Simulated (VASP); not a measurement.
# SnF4 (I4/mmm) in VASP: further runs, part 3 of 3

VASP 6.6.1. The steps go on from the part before.

**4. Electric field gradients, r2SCAN**

POSCAR

```
SnF4
1.0
   -2.0250000000      2.0250000000      3.9650000000
    2.0250000000     -2.0250000000      3.9650000000
    2.0250000000      2.0250000000     -3.9650000000
Sn F
1 4
Direct
    0.0000000000      0.0000000000      0.0000000000
    0.2370000000      0.2370000000      0.0000000000
    0.7630000000      0.7630000000      0.0000000000
    0.5000000000      0.0000000000      0.5000000000
    0.0000000000      0.5000000000      0.5000000000
```

INCAR.step1

```
SYSTEM = SnF4
PREC = Accurate
ENCUT = 580
ISMEAR = -1
SIGMA = 0.02
LREAL = .FALSE.
LASPH = .TRUE.
NELM = 120
NBANDS = 29
GGA = PE
ALGO = Normal
EDIFF = 1E-5
LWAVE = .TRUE.
LCHARG = .FALSE.
GGA_COMPAT = .FALSE.
```

INCAR.step2

```
SYSTEM = SnF4
PREC = Accurate
ENCUT = 580
EDIFF = 1E-8
ISMEAR = -1
SIGMA = 0.02
LREAL = .FALSE.
LASPH = .TRUE.
NELM = 120
ALGO = Normal
ISIF = 2
LWAVE = .FALSE.
LCHARG = .FALSE.
METAGGA = R2SCAN
LMIXTAU = .TRUE.
LEFG = .TRUE.
NBANDS = 29
ISTART = 1
GGA_COMPAT = .FALSE.
```

KPOINTS

```
Automatic mesh
0
G
  8 8 8
  0 0 0
```

Potentials or basis: VASP PAW PBE potentials, release 64 (Sn_d, F).

The run is started by

```console
$ cat potpaw_PBE.64/Sn_d/POTCAR potpaw_PBE.64/F/POTCAR > POTCAR
$ cp INCAR.step1 INCAR
$ mpirun -np 1 vasp_std > vasp.out
$ cp INCAR.step2 INCAR
$ mpirun -np 1 vasp_std > vasp.out
```

OUTCAR:

```text
SYSTEM = SnF4
   PREC = Accurate
   ENCUT = 580
   EDIFF = 1E-8
   ISMEAR = -1
   LREAL = .FALSE.
   LASPH = .TRUE.
   NELM = 120
   ISIF = 2
   METAGGA = R2SCAN
   ISTART = 1

 ion  position               nearest neighbor table
   1  0.000  0.000  0.000-   2 1.88   3 1.88   4 2.02   5 2.02   5 2.02   4 2.02
   2  0.237  0.237  0.000-   1 1.88
   3  0.763  0.763  0.000-   1 1.88
   4  0.500  0.000  0.500-   1 2.02   1 2.02
   5  0.000  0.500  0.500-   1 2.02   1 2.02

  LATTYP: Found a body centered tetragonal cell.
 ALAT       =     4.0500000000
 C/A-ratio  =     1.9580246914

  Lattice vectors:

 A1 = (  -2.0250000000,   2.0250000000,   3.9650000000)
 A2 = (   2.0250000000,  -2.0250000000,   3.9650000000)
 A3 = (   2.0250000000,   2.0250000000,  -3.9650000000)

Analysis of symmetry for initial positions (statically):
=====================================================================
 Subroutine PRICEL returns:
 Original cell was already a primitive cell.

 Routine SETGRP: Setting up the symmetry group for a
 body centered tetragonal supercell.
[... 974 lines left out ...]
      0.00000      2.02500      0.00000        -0.000000     -0.000000      0.000000
      2.02500      0.00000      0.00000        -0.000000     -0.000000     -0.000000
 -----------------------------------------------------------------------------------
    total drift:                                0.000000      0.000000     -0.000000

  FREE ENERGIE OF THE ION-ELECTRON SYSTEM (eV)
  ---------------------------------------------------
  free  energy   TOTEN  =       -50.0682221163 eV

  energy  without entropy=      -50.0682221163  energy(sigma->0) =      -50.06822212

 Electric field gradients (V/A^2)
---------------------------------------------------------------------
 ion       V_xx      V_yy      V_zz      V_xy      V_xz      V_yz
---------------------------------------------------------------------
   1     126.170   126.170  -252.340     0.000     0.001     0.001
   2     -83.305   -83.305   166.610     0.004     0.004     0.004
   3     -83.305   -83.305   166.610     0.004     0.004     0.004
   4     -76.966   173.044   -96.078     0.005     0.005     0.005
   5     173.044   -76.966   -96.078     0.005     0.005     0.005
---------------------------------------------------------------------

 Electric field gradients after diagonalization (V/A^2)
 (convention: |V_zz| > |V_xx| > |V_yy|)
----------------------------------------------------------------------
 ion       V_xx      V_yy      V_zz     asymmetry (V_yy - V_xx)/ V_zz
----------------------------------------------------------------------
   1     126.170   126.170  -252.340       0.000
   2     -83.309   -83.301   166.610       0.000
   3     -83.309   -83.301   166.610       0.000
   4     -96.078   -76.966   173.044       0.110
   5     -96.078   -76.966   173.044       0.110
----------------------------------------------------------------------

           NMR quadrupolar parameters

 Cq : quadrupolar parameter    Cq=e*Q*V_zz/h
 eta: asymmetry parameters     (V_yy - V_xx)/ V_zz
 Q  : nuclear electric quadrupole moment in mb (millibarn)
----------------------------------------------------------------------
 ion       Cq(MHz)       eta       Q (mb)
----------------------------------------------------------------------
   1      -0.610       0.000       1.000
   2       0.403       0.000       1.000
   3       0.403       0.000       1.000
   4       0.418       0.110       1.000
   5       0.418       0.110       1.000
----------------------------------------------------------------------
```

OUTCAR.step1:

```text
SYSTEM = SnF4
   PREC = Accurate
   ENCUT = 580
   ISMEAR = -1
   LREAL = .FALSE.
   LASPH = .TRUE.
   NELM = 120
[... 1000 lines left out ...]
      0.00000      0.00000      6.05059         0.000000      0.000000     -0.854150
      0.00000      2.02500      0.00000         0.000000      0.000000      0.000000
      2.02500      0.00000      0.00000         0.000000      0.000000      0.000000
 -----------------------------------------------------------------------------------
    total drift:                                0.000000      0.000000     -0.000000

  FREE ENERGIE OF THE ION-ELECTRON SYSTEM (eV)
  ---------------------------------------------------
  free  energy   TOTEN  =       -22.6713488600 eV

  energy  without entropy=      -22.6713488600  energy(sigma->0) =      -22.67134886
```

OSZICAR.step1:

```text
N       E                     dE             d eps       ncg     rms          rms(c)
DAV:   1     0.537908709386E+03    0.53791E+03   -0.23692E+04  3713   0.210E+03
DAV:   2     0.361132366940E+02   -0.50180E+03   -0.47394E+03  3951   0.616E+02
DAV:   3    -0.236928659301E+02   -0.59806E+02   -0.59323E+02  3839   0.177E+02
DAV:   4    -0.256980893546E+02   -0.20052E+01   -0.20023E+01  4069   0.354E+01
DAV:   5    -0.257458932799E+02   -0.47804E-01   -0.47800E-01  4085   0.547E+00    0.115E+01
DAV:   6    -0.227688502323E+02    0.29770E+01   -0.80993E+00  5057   0.388E+01    0.517E+00
DAV:   7    -0.227068590576E+02    0.61991E-01   -0.51307E-01  4322   0.560E+00    0.241E+00
DAV:   8    -0.226706687532E+02    0.36190E-01   -0.80819E-02  4845   0.312E+00    0.500E-01
DAV:   9    -0.226707498146E+02   -0.81061E-04   -0.15137E-02  5222   0.160E+00    0.145E-01
DAV:  10    -0.226711851719E+02   -0.43536E-03   -0.31579E-03  3769   0.415E-01    0.837E-02
DAV:  11    -0.226713429489E+02   -0.15778E-03   -0.22158E-04  3942   0.116E-01    0.277E-02
DAV:  12    -0.226713488600E+02   -0.59110E-05   -0.20468E-05  3292   0.514E-02
   1 F= -.22671349E+02 E0= -.22671349E+02  d E =-.741443E-11
```

It took 15 min on 1 thread of Intel Xeon 8259CL, shared host; peak memory 0.32 GiB.

Results:

- Free energy: -50.0682 eV
- Pressure: 3.2 GPa
- Largest force: 0.561 eV/Å
- Band gap on the k mesh: 4.29 eV (least direct gap 4.54 eV)
- Largest electric field gradient by atom: Sn -252.3; F +166.6, +173.0 (each value once) V/Å²

Forces in eV/Å, atoms in the order of the input:
```
Sn   0.000  0.000  0.000
F    0.000  0.000  0.561
F    0.000  0.000 -0.561
F    0.000  0.000  0.000
F    0.000  0.000  0.000
```

Levels at points of the mesh, in eV from the valence-band top:
```csv
k point,band 17,band 18,band 19,band 20,band 21,band 22,band 23,band 24,band 25,band 26
"(0.00, 0.00, 0.00)",-1.26,-1.22,-1.22,-0.24,-0.24,4.29,12.63,13.96,13.96,15.32
"(0.50, 0.00, 0.00)",-1.22,-0.82,-0.76,-0.64,-0.51,7.05,10.46,13.05,13.52,15.07
"(0.50, 0.50, 0.00)",-1.56,-0.90,-0.66,-0.28,0.00,8.92,9.89,10.49,12.36,14.95
"(0.50, 0.50, 0.50)",-2.06,-1.06,-1.06,-0.16,-0.16,5.53,11.43,13.44,14.50,14.50
```

Electric field gradients, principal values (V/Å²):
| atom | least | middle | greatest (by size) |
| --- | --- | --- | --- |
| 1 Sn | 126.170 | 126.170 | -252.340 |
| 2 F | -83.301 | -83.309 | 166.610 |
| 3 F | -83.301 | -83.309 | 166.610 |
| 4 F | -76.966 | -96.078 | 173.044 |
| 5 F | -76.966 | -96.078 | 173.044 |

Caveat: the cell stands under pressure; without QUAD_EFG the Cq values of the log hold for a quadrupole moment of 1 mb, not for the nuclei; the PAW data sets were made with another functional, which shifts forces and pressure a little; spin-orbit coupling is left out, which moves the levels of the heavy elements. r2SCAN opens gaps a little over a GGA but as a rule still falls short of measured ones.

**5. Electric field gradients, r2SCAN**

POSCAR: that of step 4 with these lines changed.

```diff
@@ -9,4 +9,4 @@
     0.0000000000      0.0000000000      0.0000000000
-    0.2370000000      0.2370000000      0.0000000000
-    0.7630000000      0.7630000000      0.0000000000
+    0.2385150569      0.2385150569      0.0000000000
+    0.7614849431      0.7614849431      0.0000000000
     0.5000000000      0.0000000000      0.5000000000
```

INCAR.step1

```
SYSTEM = SnF4
  PREC = Accurate
  ENCUT = 580
  ISMEAR = -1
  SIGMA = 0.02
  LREAL = .False.
  LASPH = .True.
  NELM = 120
  NBANDS = 29
  GGA = PE
  ALGO = Normal
  EDIFF = 1E-5
  LWAVE = .True.
  LCHARG = .False.
  GGA_COMPAT = .False.
```

INCAR.step2

```
SYSTEM = SnF4
  PREC = Accurate
  ENCUT = 580
  EDIFF = 1E-8
  ISMEAR = -1
  SIGMA = 0.02
  LREAL = .False.
  LASPH = .True.
  NELM = 120
  ALGO = Normal
  ISIF = 2
  LWAVE = .False.
  LCHARG = .False.
  METAGGA = R2SCAN
  LMIXTAU = .True.
  LEFG = .True.
  NBANDS = 29
  ISTART = 1
  GGA_COMPAT = .False.
```

KPOINTS

```
regular mesh
0
Gamma
  8 8 8
  0 0 0
```

Potentials or basis: VASP PAW PBE potentials, release 64 (Sn_d, F).

The run is started by

```console
$ cat potpaw_PBE.64/Sn_d/POTCAR potpaw_PBE.64/F/POTCAR > POTCAR
$ cp INCAR.step1 INCAR
$ mpirun -np 1 vasp_std > vasp.out
$ cp INCAR.step2 INCAR
$ mpirun -np 1 vasp_std > vasp.out
```

OUTCAR:

```text
SYSTEM = SnF4
   PREC = Accurate
   ENCUT = 580
   EDIFF = 1E-8
   ISMEAR = -1
   LREAL = .False.
   LASPH = .True.
   NELM = 120
   ISIF = 2
   METAGGA = R2SCAN
   ISTART = 1

 ion  position               nearest neighbor table
   1  0.000  0.000  0.000-   2 1.89   3 1.89   4 2.02   5 2.02   5 2.02   4 2.02
   2  0.239  0.239  0.000-   1 1.89
   3  0.761  0.761  0.000-   1 1.89
   4  0.500  0.000  0.500-   1 2.02   1 2.02
   5  0.000  0.500  0.500-   1 2.02   1 2.02

  LATTYP: Found a body centered tetragonal cell.
 ALAT       =     4.0500000000
 C/A-ratio  =     1.9580246914

  Lattice vectors:

 A1 = (  -2.0250000000,   2.0250000000,   3.9650000000)
 A2 = (   2.0250000000,  -2.0250000000,   3.9650000000)
 A3 = (   2.0250000000,   2.0250000000,  -3.9650000000)

Analysis of symmetry for initial positions (statically):
=====================================================================
 Subroutine PRICEL returns:
 Original cell was already a primitive cell.

 Routine SETGRP: Setting up the symmetry group for a
 body centered tetragonal supercell.
[... 974 lines left out ...]
      0.00000      2.02500      0.00000        -0.000000     -0.000000     -0.000000
      2.02500      0.00000      0.00000        -0.000000     -0.000000      0.000000
 -----------------------------------------------------------------------------------
    total drift:                               -0.000000     -0.000000      0.000000

  FREE ENERGIE OF THE ION-ELECTRON SYSTEM (eV)
  ---------------------------------------------------
  free  energy   TOTEN  =       -50.0777994985 eV

  energy  without entropy=      -50.0777994985  energy(sigma->0) =      -50.07779950

 Electric field gradients (V/A^2)
---------------------------------------------------------------------
 ion       V_xx      V_yy      V_zz      V_xy      V_xz      V_yz
---------------------------------------------------------------------
   1     119.657   119.657  -239.314    -0.000     0.000     0.000
   2     -84.482   -84.482   168.965     0.004     0.004     0.004
   3     -84.482   -84.482   168.965     0.004     0.004     0.004
   4     -77.950   174.733   -96.783     0.005     0.005     0.005
   5     174.733   -77.950   -96.783     0.005     0.005     0.005
---------------------------------------------------------------------

 Electric field gradients after diagonalization (V/A^2)
 (convention: |V_zz| > |V_xx| > |V_yy|)
----------------------------------------------------------------------
 ion       V_xx      V_yy      V_zz     asymmetry (V_yy - V_xx)/ V_zz
----------------------------------------------------------------------
   1     119.657   119.657  -239.314       0.000
   2     -84.486   -84.478   168.965       0.000
   3     -84.486   -84.478   168.965       0.000
   4     -96.783   -77.950   174.733       0.108
   5     -96.783   -77.950   174.733       0.108
----------------------------------------------------------------------

           NMR quadrupolar parameters

 Cq : quadrupolar parameter    Cq=e*Q*V_zz/h
 eta: asymmetry parameters     (V_yy - V_xx)/ V_zz
 Q  : nuclear electric quadrupole moment in mb (millibarn)
----------------------------------------------------------------------
 ion       Cq(MHz)       eta       Q (mb)
----------------------------------------------------------------------
   1      -0.579       0.000       1.000
   2       0.409       0.000       1.000
   3       0.409       0.000       1.000
   4       0.423       0.108       1.000
   5       0.423       0.108       1.000
----------------------------------------------------------------------
```

OUTCAR.step1:

```text
SYSTEM = SnF4
   PREC = Accurate
   ENCUT = 580
   ISMEAR = -1
   LREAL = .False.
   LASPH = .True.
   NELM = 120
[... 1000 lines left out ...]
      0.00000      0.00000      6.03858        -0.000000     -0.000000     -0.540077
      0.00000      2.02500      0.00000         0.000000      0.000000     -0.000000
      2.02500      0.00000      0.00000         0.000000      0.000000     -0.000000
 -----------------------------------------------------------------------------------
    total drift:                               -0.000000     -0.000000      0.000000

  FREE ENERGIE OF THE ION-ELECTRON SYSTEM (eV)
  ---------------------------------------------------
  free  energy   TOTEN  =       -22.6880394943 eV

  energy  without entropy=      -22.6880394943  energy(sigma->0) =      -22.68803949
```

OSZICAR.step1:

```text
N       E                     dE             d eps       ncg     rms          rms(c)
DAV:   1     0.537029647000E+03    0.53703E+03   -0.23688E+04  3718   0.210E+03
DAV:   2     0.361214895831E+02   -0.50091E+03   -0.47292E+03  3961   0.616E+02
DAV:   3    -0.237194114270E+02   -0.59841E+02   -0.59360E+02  3832   0.177E+02
DAV:   4    -0.257289592568E+02   -0.20095E+01   -0.20066E+01  4066   0.354E+01
DAV:   5    -0.257771325976E+02   -0.48173E-01   -0.48170E-01  4091   0.548E+00    0.115E+01
DAV:   6    -0.227897383442E+02    0.29874E+01   -0.81370E+00  5033   0.386E+01    0.513E+00
DAV:   7    -0.227249856361E+02    0.64753E-01   -0.51604E-01  4289   0.560E+00    0.240E+00
DAV:   8    -0.226873114697E+02    0.37674E-01   -0.82631E-02  4882   0.319E+00    0.497E-01
DAV:   9    -0.226874346971E+02   -0.12323E-03   -0.15467E-02  5206   0.158E+00    0.146E-01
DAV:  10    -0.226878832094E+02   -0.44851E-03   -0.32133E-03  3915   0.426E-01    0.793E-02
DAV:  11    -0.226880336381E+02   -0.15043E-03   -0.20100E-04  4149   0.112E-01    0.273E-02
DAV:  12    -0.226880394943E+02   -0.58562E-05   -0.20875E-05  3284   0.526E-02
   1 F= -.22688039E+02 E0= -.22688039E+02  d E =-.914705E-13
```

Wall time 15 min (1 thread of Intel Xeon 8259CL, shared host); peak memory 0.33 GiB.

Results:

- Free energy: -50.0778 eV
- Pressure: 2.1 GPa
- Largest force: 0.241 eV/Å
- Band gap on the k mesh: 4.16 eV (least direct gap 4.39 eV)
- Largest electric field gradient by atom: Sn -239.3; F +169.0, +174.7 (each value once) V/Å²

Forces in eV/Å, atoms in the order of the input:
```
Sn   0.000  0.000  0.000
F    0.000  0.000  0.241
F    0.000  0.000 -0.241
F    0.000  0.000  0.000
F    0.000  0.000  0.000
```

Electric field gradients, principal values (V/Å²):
```tsv
atom	least	middle	greatest (by size)
1 Sn	119.657	119.657	-239.314
2 F	-84.478	-84.486	168.965
3 F	-84.478	-84.486	168.965
4 F	-77.950	-96.783	174.733
5 F	-77.950	-96.783	174.733
```

Caveat: without QUAD_EFG the Cq values of the log hold for a quadrupole moment of 1 mb, not for the nuclei; the PAW data sets were made with another functional, which shifts forces and pressure a little; spin-orbit coupling is left out, which moves the levels of the heavy elements.

**6. Summary**

| level | potentials or basis | cell | cutoff (eV) | gap on the mesh (eV) | pressure (GPa) | largest force (eV/Å) |
| --- | --- | --- | --- | --- | --- | --- |
| LDA | VASP PAW LDA potentials, release 64 (Sn_d, F) | as given, atomic positions A | 520 | 3.18 | -1.0 | 0.01 |
| PBEsol | VASP PAW PBE potentials, release 64 (Sn_d, F) | as given, atomic positions A | 520 | 3.29 | 3.7 | 0.22 |
| r2SCAN | VASP PAW PBE potentials, release 64 (Sn_d, F) | as given, atomic positions B | 580 | 4.29 | 3.2 | 0.56 |
| r2SCAN | VASP PAW PBE potentials, release 64 (Sn_d, F) | as given, atomic positions A | 580 | 4.16 | 2.1 | 0.24 |

Alike in all rows: task electric field gradients; no spin polarisation; k mesh 8 × 8 × 8; smearing fermi-dirac 0.02 eV.

Caveats: spin-orbit coupling is left out, which moves the levels of the heavy elements; the PAW data sets were made with another functional, which shifts forces and pressure a little (at least some runs); the cell stands under pressure (at least some runs).

Absolute energies hang on the potentials; compare differences alone.
